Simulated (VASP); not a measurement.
Set up this calculation in VASP 6.6.1, as the native input.

```
Task                   : single point
Functional             : PBEsol
Potentials or basis    : VASP PAW PBE potentials, release 64 (Cd, Au)
Cutoff                 : 520 eV
k mesh                 : 11 × 11 × 6
Occupations            : methfessel-paxton, width 0.02 eV
Spin                   : no spin polarisation
Dipole correction      : no
Further INCAR settings : ALGO = Normal; EDIFF = 1e-06; NBANDS = 18
```

The structure of CdAu lies in POSCAR:

```
CdAu
1.0
    3.0903320800      0.0000000000      0.0000000000
   -1.5451660400      2.6763060800      0.0000000000
    0.0000000000      0.0000000000      4.6012820500
Cd Au
1 1
Direct
    0.0000000000      0.0000000000      0.0000000000
    0.3333333333      0.6666666667      0.5000000000
```

These files were run (other wordings do the same):

INCAR

```
SYSTEM = CdAu
PREC = Accurate
ENCUT = 520
EDIFF = 1E-6
ISMEAR = 1
SIGMA = 0.02
LREAL = .FALSE.
LASPH = .TRUE.
NELM = 60
ALGO = Normal
ISIF = 2
LWAVE = .FALSE.
LCHARG = .FALSE.
GGA = PS
NBANDS = 18
```

KPOINTS

```
regular mesh
0
G
  11 11 6
  0 0 0
```

Potentials or basis: VASP PAW PBE potentials, release 64 (Cd, Au).

Command:

```console
$ cat potpaw_PBE.64/Cd/POTCAR potpaw_PBE.64/Au/POTCAR > POTCAR
$ mpirun -np 1 vasp_std > vasp.out
```

It gave:

```json
{
 "Pressure": "-3.6 GPa",
 "Band gap on the k mesh": "zero (an odd number of electrons rules out a gap without spin polarisation)"
}
```

Caveat: the cell stands under tension; the PAW data sets were made with another functional, which shifts forces and pressure a little; spin-orbit coupling is left out, which moves the levels of the heavy elements.

It took 24 s on 1 thread of Intel(R) Xeon(R) Platinum 8259CL CPU @ 2.50GHz (Skylake/Cascade Lake), on a shared host, peak memory 0.18 GiB.
